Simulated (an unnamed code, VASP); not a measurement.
**CdF2: VASP beside the unnamed code**

Aim: how closely do two programs agree when they are given the same cell, functional and k mesh? The cell comes out of the VASP series on this material, whose earlier steps may have relaxed, scaled or displaced it; both programs get it as it stands.

Method: plane waves, with VASP 6.6.1 beside it; relaxation of cell and atoms at LDA, in the unnamed code.

## 1. The starting structure

Symmetry: Fm-3m, No. 225, cubic system. Conventional cell: a = 5.313 Å, b = 5.313 Å, c = 5.313 Å, α = 90.00°, β = 90.00°, γ = 90.00°. Cd has 8 F at 2.30 Å nearest. Nearest to F lie 4 Cd at 2.30 Å. Farther neighbours and most contacts between anions are not listed.

Coordinates:

```
Cd F
1.0
     0.00000    2.65648    2.65648
     2.65648    0.00000    2.65648
     2.65648    2.65648    0.00000
Cd F
1 2
Direct
  0.00000 0.00000 0.00000
  0.75000 0.75000 0.75000
  0.25000 0.25000 0.25000
```

## 2. VASP: relaxation of cell and atoms, LDA

The relaxed volume is the usual yardstick between codes: its relative difference is about their pressure difference at one cell divided by the bulk modulus.

Lines of VASP's logs that name or quote its potential files are left out.

The input, INCAR:

```
SYSTEM = CdF2
PREC = Accurate
ENCUT = 560
EDIFF = 1E-07
NELM = 100
ISMEAR = 0
SIGMA = 0.03
LREAL = .FALSE.
ALGO = Normal
GGA = CA
NBANDS = 19
LORBIT = 11
LWAVE = .FALSE.
LCHARG = .FALSE.
KPAR = 4
IBRION = 2
NSW = 50
ISIF = 3
EDIFFG = -0.002
```

The input, POSCAR:

```
CdF2
1.0
    0.0000000000      2.6564831143      2.6564831143
    2.6564831143      0.0000000000      2.6564831143
    2.6564831143      2.6564831143      0.0000000000
Cd F
1 2
Direct
    0.0000000000      0.0000000000      0.0000000000
    0.7500000000      0.7500000000      0.7500000000
    0.2500000000      0.2500000000      0.2500000000
```

The input, KPOINTS:

```
Automatic mesh
0
Gamma
8 8 8
0 0 0
```

PAW data sets: Cd and F (LDA family, release 64).

Command:

```bash
mpirun -np 4 vasp_std
```

Numbers of over 12 decimals in the logs are rounded to 6 here.

Log:

```text
[banner, memory and clock lines left out]
running    4 mpi-ranks, on    1 nodes
 distrk:  each k-point on    1 cores,    4 groups
 distr:  one band on    1 cores,    1 groups

 POSCAR found type information on POSCAR CdF
 POSCAR found :  2 types and       3 ions
 LDA part: xc-table for (Slater(with rela. corr.)+CA(PZ))
 , standard interpolation
 POSCAR, INCAR and KPOINTS ok, starting setup
 FFT: planning ... GRIDC
 FFT: planning ... GRID_SOFT
 FFT: planning ... GRID
 WAVECAR not read
 entering main loop
       N       E                     dE             d eps       ncg     rms          rms(c)
DAV:   1     0.203041236951E+03    0.20304E+03   -0.16637E+04  1150   0.149E+03
DAV:   2    -0.516948561477E+01   -0.20821E+03   -0.20095E+03  1161   0.364E+02
DAV:   3    -0.142114152763E+02   -0.90419E+01   -0.90138E+01  1233   0.836E+01
DAV:   4    -0.142560698422E+02   -0.44655E-01   -0.44651E-01  1186   0.596E+00
DAV:   5    -0.142562324726E+02   -0.16263E-03   -0.16263E-03  1204   0.335E-01    0.106E+01
DAV:   6    -0.127595827472E+02    0.14966E+01   -0.37521E+00  1422   0.366E+01    0.805E+00
DAV:   7    -0.127696097996E+02   -0.10027E-01   -0.68355E-01  1129   0.807E+00    0.462E+00
DAV:   8    -0.127455029908E+02    0.24107E-01   -0.13144E-01  1162   0.343E+00    0.682E-01
DAV:   9    -0.127374129926E+02    0.80900E-02   -0.27670E-02  1375   0.222E+00    0.875E-02
DAV:  10    -0.127376822245E+02   -0.26923E-03   -0.27357E-03  1132   0.539E-01    0.664E-02
DAV:  11    -0.127376983361E+02   -0.16112E-04   -0.65109E-05  1210   0.128E-01    0.309E-02
DAV:  12    -0.127376952497E+02    0.30864E-05   -0.24984E-05  1132   0.493E-02    0.124E-02
DAV:  13    -0.127376954094E+02   -0.15969E-06   -0.19353E-06  1192   0.183E-02    0.162E-03
DAV:  14    -0.127376954088E+02    0.61254E-09   -0.11686E-07   888   0.371E-03
   1 F= -.12737695E+02 E0= -.12737695E+02  d E =-.127377E+02
 curvature:   0.00 expect dE= 0.000E+00 dE for cont linesearch  0.000E+00
 trial: gam= 0.00000 g(F)=  0.731E-47 g(S)=  0.414E-04 ort = 0.000E+00 (trialstep = 0.100E+01)
 search vector abs. value=  0.414E-04
 bond charge predicted
       N       E                     dE             d eps       ncg     rms          rms(c)
DAV:   1    -0.127382661300E+02   -0.57072E-03   -0.10822E-02  1138   0.123E+00    0.181E-01
DAV:   2    -0.127377481908E+02    0.51794E-03   -0.17373E-03  1138   0.395E-01    0.418E-02
DAV:   3    -0.127377122354E+02    0.35955E-04   -0.76950E-05  1152   0.183E-01    0.437E-02
DAV:   4    -0.127377071916E+02    0.50438E-05   -0.12140E-05  1227   0.428E-02    0.295E-02
DAV:   5    -0.127377057944E+02    0.13972E-05   -0.28881E-06  1108   0.196E-02    0.313E-03
DAV:   6    -0.127377056590E+02    0.13543E-06   -0.61036E-07  1206   0.168E-02    0.667E-04
DAV:   7    -0.127377056645E+02   -0.55611E-08   -0.50841E-08   551   0.210E-03
   2 F= -.12737706E+02 E0= -.12737706E+02  d E =-.102558E-04
 trial-energy change:   -0.000010  1 .order   -0.000011   -0.000041    0.000020
 step:   0.6648(harm=  0.6779)  dis= 0.00000  next Energy=   -12.737709 (dE=-0.136E-04)
 bond charge predicted
       N       E                     dE             d eps       ncg     rms          rms(c)
DAV:   1    -0.127377719046E+02   -0.66246E-04   -0.12183E-03  1138   0.412E-01    0.609E-02
DAV:   2    -0.127377136874E+02    0.58217E-04   -0.19535E-04  1132   0.133E-01    0.140E-02
DAV:   3    -0.127377095728E+02    0.41146E-05   -0.86657E-06  1152   0.617E-02    0.146E-02
DAV:   4    -0.127377090001E+02    0.57272E-06   -0.13737E-06  1128   0.144E-02    0.985E-03
DAV:   5    -0.127377088360E+02    0.16405E-06   -0.33011E-07  1108   0.667E-03    0.109E-03
DAV:   6    -0.127377088197E+02    0.16367E-07   -0.60581E-08   551   0.571E-03
   3 F= -.12737709E+02 E0= -.12737709E+02  d E =-.134109E-04
 curvature:  -0.34 expect dE=-0.175E-08 dE for cont linesearch -0.175E-08
 trial: gam=-0.01107 g(F)=  0.900E-48 g(S)=  0.518E-08 ort = 0.463E-06 (trialstep = 0.933E+00)
 search vector abs. value=  0.101E-09
 reached required accuracy - stopping structural energy minimisation
```

Hardware: 4 MPI ranks of Intel Xeon 6975P-C (Granite Rapids), shared host.

Parts of OUTCAR (step 2):

```text
ion  position               nearest neighbor table
   1  0.000  0.000  0.000-   2 2.30   2 2.30   2 2.30   3 2.30   3 2.30   3 2.30   3 2.30   2 2.30

  LATTYP: Found a face centered cubic cell.
 ALAT       =     5.3129662286

 Subroutine GETGRP returns: Found 48 space group operations
 (whereof 48 operations were pure point group operations)

The static configuration has the point symmetry O_h .

 Found     29 irreducible k-points:

   k-points           NKPTS =     29   k-points in BZ     NKDIM =     29   number of bands    NBANDS=     19

   dimension x,y,z NGX =    30 NGY =   30 NGZ =   30
   dimension x,y,z NGXF=    60 NGYF=   60 NGZF=   60

   ENCUT  =  560.0 eV  41.16 Ry    6.42 a.u.   7.25  7.25  7.25*2*pi/ulx,y,z

   NELECT =      26.0000    total number of electrons

 k-points in reciprocal lattice and weights: Automatic mesh
   0.00000000  0.00000000  0.00000000       0.002
   0.12500000  0.00000000  0.00000000       0.016
   0.25000000  0.00000000  0.00000000       0.016
   0.37500000  0.00000000  0.00000000       0.016
   0.50000000  0.00000000  0.00000000       0.008
   0.12500000  0.12500000  0.00000000       0.012
   0.25000000  0.12500000  0.00000000       0.047
   0.37500000  0.12500000  0.00000000       0.047
   0.50000000  0.12500000  0.00000000       0.047
[...]
-0.37500000  0.50000000  0.12500000       0.023
  -0.25000000  0.50000000  0.25000000       0.012

 average (electrostatic) potential at core
       1 -39.5252       2 -77.6461       3 -77.6461

 E-fermi :  -1.1383

 k-point     1 :       0.0000    0.0000    0.0000
  band No.  band energies     occupation
    ...
      9      -2.4506      2.00000
     10      -2.4506      2.00000
     11      -1.7564      2.00000
     12      -1.7564      2.00000
     13      -1.7564      2.00000
     14       1.6098      0.00000
     15      11.1606      0.00000
     16      11.1606      0.00000
     17      11.1606      0.00000
     18      16.1589      0.00000
    ...

 k-point     2 :       0.1250    0.0000    0.0000
  band No.  band energies     occupation
    ...
      9      -2.5478      2.00000
     10      -2.5478      2.00000
     11      -1.9031      2.00000
     12      -1.7615      2.00000
     13      -1.7615      2.00000
     14       2.2241      0.00000
     15      10.4379      0.00000
     16      11.4121      0.00000
     17      11.4121      0.00000
     18      17.2159      0.00000
    ...

 k-point     3 :       0.2500    0.0000    0.0000
  band No.  band energies     occupation
    ...
      9      -2.8417      2.00000
     10      -2.8417      2.00000
     11      -2.4994      2.00000
     12      -1.7433      2.00000
     13      -1.7433      2.00000
     14       3.5865      0.00000
     15       9.2669      0.00000
     16      12.0661      0.00000
     17      12.0661      0.00000
     18      17.4254      0.00000
    ...

  Total        0.0003277      0.0003277      0.0003277      0.0000000     -0.0000000      0.0000000
  in kB        0.0139888      0.0139888      0.0139888      0.0000000     -0.0000000      0.0000000
  external PRESSURE =       0.0139888 kB  Pullay stress =       0.0000000 kB

  energy-cutoff  :      560.00
  volume of cell :       37.53
      direct lattice vectors                 reciprocal lattice vectors
     0.000000000  2.657314629  2.657314629    -0.188159879  0.188159879  0.188159879
     2.657314629  0.000000000  2.657314629     0.188159879 -0.188159879  0.188159879
     2.657314629  2.657314629  0.000000000     0.188159879  0.188159879 -0.188159879

 POSITION                                       TOTAL-FORCE (eV/Angst)
 -----------------------------------------------------------------------------------
      0.00000      0.00000      0.00000         0.000000     -0.000000     -0.000000
      3.98597      3.98597      3.98597        -0.000000      0.000000      0.000000
      1.32866      1.32866      1.32866        -0.000000     -0.000000     -0.000000
 -----------------------------------------------------------------------------------
    total drift:                                0.000000     -0.000000      0.000000

  FREE ENERGIE OF THE ION-ELECTRON SYSTEM (eV)
  ---------------------------------------------------
  free  energy   TOTEN  =       -12.7377088197 eV

  energy  without entropy=      -12.7377088197  energy(sigma->0) =      -12.73770882

 reached required accuracy - stopping structural energy minimisation

 total charge
# of ion       s       p       d       tot
------------------------------------------
    1        0.250   0.221   9.687  10.158
    2        1.728   4.323   0.000   6.051
    3        1.728   4.323   0.000   6.051
--------------------------------------------------
tot          3.706   8.867   9.687  22.261

[... 3 further parts left out ...]
```

CONTCAR:

```
CdF2
   1.00000000000000
     0.0000000000000000    2.6573146292585328    2.6573146292585328
     2.6573146292585328    0.0000000000000000    2.6573146292585328
     2.6573146292585328    2.6573146292585328    0.0000000000000000
  Cd              F
     1     2
Direct
     0.0000000000000000    0.0000000000000000    0.0000000000000000
     0.7500000000000000    0.7500000000000000    0.7500000000000000
     0.2500000000000000    0.2500000000000000    0.2500000000000000
```

## 3. The unnamed code: relaxation of cell and atoms, LDA

The unnamed code runs on its default PAW (the set named soft_2) files.

The same cell, functional (in two slightly different forms), mesh and smearing now go to the unnamed code, which takes its cutoff from its data sets.

The input, input.yaml:

```yaml
crystal:
  lattice:
    - [0.0, 2.6564831143, 2.6564831143]
    - [2.6564831143, 0.0, 2.6564831143]
    - [2.6564831143, 2.6564831143, 0.0]
  atoms:
    - { symbol: Cd, position: [0.0, 0.0, 0.0] }
    - { symbol: F, position: [0.75, 0.75, 0.75] }
    - { symbol: F, position: [0.25, 0.25, 0.25] }
hamiltonian:
  xc: lda
  pseudopotentials: { kind: paw }
kpoints:
  mp_grid: { grid: [8, 8, 8] }
scf:
  occupations: { method: gaussian, width: 0.03 }
relax:
  f_tol: 0.01
  max_steps: 60
  cell: { stress_tol: 0.05 }
output:
  forces: true
  stress: true
```

Command:

```bash
dft run input.yaml --threads 4 --pin off --max-ram 9216MiB --backend cpu --events-out ev --progress --plain --runs-dir out
```

Log:

```text
Engine: dft, aarch64-unknown-linux-gnu
Pseudopotentials: kind: paw
Pseudopotential: Cd, paw, valence charge 20, recommended cutoff 420 eV (normal), Cd.paw
Pseudopotential: F, paw, valence charge 7, recommended cutoff 420 eV (normal), F.paw
Functional definition: SPW92
  exchange = slater_x
  correlation = pw_c
Crystal: 3 atoms, lattice volume = 37.493 Å³
Basis set: ecut = 420 eV, 725 PW (Γ)
Bands: 21, of which v1, the nominal top of the filled ones, is band 17 counted from 1 (16 counted from 0)
Symmetry: 48 space group operations
Space group: Fm-3m (ITA 225), of the structure as read, at distance tolerance 3.3e-5 Å
k-points: 29 of 512
Non-local potential: Cd, projectors of the file, l = 0: 3, l = 1: 2, l = 2: 2, l = 3: 1
Non-local potential: F, projectors of the file, l = 0: 2, l = 1: 2, l = 2: 1
PAW form: soft (Blöchl's): semilocal exchange-correlation on the pseudo side does not see the compensation charge
PAW frozen core: Cd, regenerated for the run's functional, and the local potential with it (the file was generated under x = pbe(κ = 0.804, μ = 0.219515), c = pbe(β = 0.066725))
PAW frozen core: F, regenerated for the run's functional, and the local potential with it (the file was generated under x = pbe(κ = 0.804, μ = 0.219515), c = pbe(β = 0.066725))
PAW one-centre angular grid: Cd, 590 points (default); XC on 64 Gauss nodes
PAW one-centre angular grid: F, 110 points (default); XC on 64 Gauss nodes
Initial density: superposition of atomic densities (neutral atoms: chi_scale 0, normalization atom), corrected by the library's trained network
Initial wavefunctions: pseudopotential atomic-orbital guess
Functional: x = slater, c = lda
SCF iter   1: F=—  HF=-9706.395193 eV  |F-HF|=—  |Δ(HF+E_count)|=         —  Δρ=2.36e-2  dr2=1.47e-1  ethr=1.77e-3  ⟨swp⟩=5.7  Hψ=2486  notcnv=0
preconditioner: auto → none  [insulator: Δε(μ)=2.682 eV  Ē_g=16.365 eV  σ=0.030 eV  W_gap=1.00  n_scr=14 (ndim 8)  ℏωp=30.9 eV  f_vac=0.123  D(μ)=0.00/eV (n_scr^D=0)  ε∞_Penn≈4.6]
SCF iter   2: F=—  HF=-9706.359263 eV  |F-HF|=—  |Δ(HF+E_count)|=   3.59e-2  Δρ=1.22e-2  dr2=2.73e-2  ethr=4.33e-4  ⟨swp⟩=2.0  Hψ=1334  notcnv=0
SCF iter   3: F=—  HF=-9706.350655 eV  |F-HF|=—  |Δ(HF+E_count)|=   8.61e-3  Δρ=2.04e-3  dr2=7.33e-4  ethr=8.03e-5  ⟨swp⟩=2.0  Hψ=1097  notcnv=0
SCF iter   4: F=—  HF=-9706.350426 eV  |F-HF|=—  |Δ(HF+E_count)|=   2.29e-4  Δρ=8.57e-4  dr2=8.72e-5  ethr=2.16e-6  ⟨swp⟩=1.6  Hψ=670  notcnv=0
SCF iter   5: F=—  HF=-9706.350393 eV  |F-HF|=—  |Δ(HF+E_count)|=   3.33e-5  Δρ=2.96e-5  dr2=1.61e-7  ethr=2.56e-7  ⟨swp⟩=2.0  Hψ=986  notcnv=0
SCF iter   6: F=-9706.350392 eV  HF=-9706.350393 eV  |F-HF|=1.04e-9  |Δ(HF+E_count)|=   6.79e-9  Δρ=4.17e-6  dr2=3.35e-9  ethr=2.94e-10  ⟨swp⟩=4.0  Hψ=1928  notcnv=0
SCF 1 converged in 6 iterations: F = -9706.350392 eV  dr2 = 3.35e-9
  greatest PAW one-centre occupation: 1.000 electrons in one spin orbital (limit 2), on the Cd atom at site 0 (counted from 0), in its partial waves of l = 0
relax step   1: F+E_penalty+E_count = -9706.35039250 eV  Δ(F+E_penalty+E_count) = +0.000e0 eV  max|allowed force component| = 4.626e-18 eV/Å  Δτ_max = 0.0000 Å  P = -1.092 GPa  Ω = 37.493 Å³  (6 SCF iters, dr2 threshold 1.00e-7 eV, accepted)
[...]
relax step   2: F+E_penalty+E_count = -9706.35319999 eV  Δ(F+E_penalty+E_count) = -2.807e-3 eV  max|allowed force component| = 3.315e-17 eV/Å  Δτ_max = 0.0000 Å  P = -0.013 GPa  Ω = 37.192 Å³  energy of the carried Pulay correction = +1.764e-3 eV  (5 SCF iters, dr2 threshold 3.00e-7 eV, accepted)
[...]
relax step   3: F+E_penalty+E_count = -9706.35155704 eV  Δ(F+E_penalty+E_count) = +1.643e-3 eV  max|allowed force component| = 2.467e-17 eV/Å  Δτ_max = 0.0000 Å  P = -0.095 GPa  Ω = 37.192 Å³  stress off target by 9.50e-2 GPa  SCF on the basis re-selected at this cell (its energy is not comparable with the rows above)  (6 SCF iters)
[...]
relax step   4: F+E_penalty+E_count = -9706.35171863 eV  Δ(F+E_penalty+E_count) = -1.616e-4 eV  max|allowed force component| = 3.585e-17 eV/Å  Δτ_max = 0.0000 Å  P = -0.002 GPa  Ω = 37.166 Å³  energy of the carried Pulay correction = +1.536e-4 eV  (4 SCF iters, dr2 threshold 2.26e-8 eV, accepted)
[...]
relax step   5: F+E_penalty+E_count = -9706.35155274 eV  Δ(F+E_penalty+E_count) = +1.659e-4 eV  max|allowed force component| = 4.086e-17 eV/Å  Δτ_max = 0.0000 Å  P = -0.006 GPa  Ω = 37.166 Å³  stress off target by 5.64e-3 GPa  SCF on the basis re-selected at this cell (its energy is not comparable with the rows above)  (4 SCF iters)
basis re-selected at this cell: Δ(F+E_penalty+E_count) = +1.659e-4 eV, ΔP = -0.003 GPa vs the last step (what re-selecting the basis moved, of the pressure what is left beyond the Pulay correction that the steps carried, after the strain that the cell walked since its last selection, with what the two solves' SCF thresholds leave and, on support functions, any second-order correction that the steps lacked; it is no m [...]
SCF converged after 4 iterations
Free energy (F): -9706.351553 eV
Harris-Foulkes:  -9706.351553 eV  (|F-HF|=1.27e-11)
Internal energy: -9706.351553 eV  (E = F + TS)
E sigma→0 (E₀):  -9706.351553 eV
Fermi energy:    8.305643 eV
--- Per-component energies (eV) ---
  E_band       = -467.082948
  E_kinetic    = 916.403949
  E_local      = -4133.173421  (includes V_loc(G=0)·N_el)
  E_nonlocal   = 196.203774
  E_hartree    = 1828.091335
  E_xc         = -330.418993
  E_vxc        = -421.915889  (∫ρ·V_xc dr)
  E_paw        = -4325.766272  (= ΣΔE_a)
  E_vpaw       = -680.788136  (= ΣTr[D̂ρ^β])
  E_aug_tail   = 0.004109  (compensation charges beyond the density's cutoff)
  E_ewald      = -3858.689106
  E_core_change = 0.993072  (= ΣΔE_core)
  E_smearing   = -0.000000  (= −TS)
  E_closure    = -0.000000  (closes the sum)
  Σ components = -9706.351553   (vs F -9706.351553, Δ=0.00e0)
--- Forces (eV/Å), atoms counted from 1 ---
  atom   1  Cd    -0.00000000     0.00000000     0.00000000
  atom   2  F      0.00000000     0.00000000     0.00000000
  atom   3  F      0.00000000    -0.00000000    -0.00000000
  max |Σ_I F_I| component: 1.39e-17 eV/Å
--- Stress (GPa, compression-positive) ---
       -0.005638       0.000000      -0.000000
       -0.000000      -0.005638      -0.000000
       -0.000000      -0.000000      -0.005638
  P = ⅓ Tr σ = -0.0056 GPa (-0.056 kbar)
--- Relaxed structure (3 steps of the walk, 3 accepted, 2 SCFs on fresh bases) ---
  F+E_penalty+E_count = -9706.35155274 eV   max|allowed force component| = 4.086e-17 eV/Å   (the final SCF, on the basis selected at the relaxed cell)
  cell:  # Å, volume = 37.1660 Å³
    - [0, 2.648736, 2.648736]
    - [2.648736, 0, 2.648736]
    - [2.648736, 2.648736, 0]
  atoms:
    - { symbol: Cd, position: [0, 0, 0] }
    - { symbol: F, position: [0.750000, 0.750000, 0.750000] }
    - { symbol: F, position: [0.25, 0.25, 0.25] }
```

The job ended after 2 s (4 threads of Arm Neoverse V1, shared host; peak memory 0.31 GiB).

## 4. Differences

Known differences besides the PAW data sets themselves: the two LDA forms differ slightly; both relaxations stop at a tolerance, which leaves soft axes loose, and VASP keeps its plane-wave basis; the data sets hold 34 valence electrons in the unnamed code (default PAW (the set named soft_2) files) and 26 in VASP; the cutoff is 420 eV in the unnamed code and 560 eV in VASP; the unnamed code makes its cores anew for this functional, VASP keeps those of its LDA data sets; the unnamed code adds a Pulay correction to the stress that steers its cell, VASP none. Total energies have different zeros and are not compared.

Compared:

```tsv
quantity	unnamed code	VASP	difference
volume (Å³)	37.17	37.53	-0.97 %
edge a after relaxation, in the typed setting (Å)	3.746	3.758	-0.32 %
```

The walks stopped with -0.01 GPa left in the unnamed code and 0.00 GPa in VASP; each walk ends within a tolerance, so the volume difference is uncertain by about these residues over the bulk modulus, most in soft cells.

## 5. What came out

- difference in volume (relaxation of cell and atoms, LDA): -0.97 %

What this shows: The difference in volume is -0.97 % (relaxation of cell and atoms, LDA), within the 1.2 % picked in this series as the mark of a large difference, as far as the stopping tolerances let one tell. Differences of this kind measure data sets and numerical settings, not the functional's error against experiment.

[Lines on the potential files, build, host, timing and source positions are cut from VASP's logs without a mark.]

[Logs are printed without paths, hosts, clocks, repeated set-up lines and the standing remarks that a program may print on its own settings, such as how far it seeks lower states.]

[Hosts, paths, dates, database ids (printed as entryN), source tags and the programs' standing remarks are cut or masked in the printed files.]
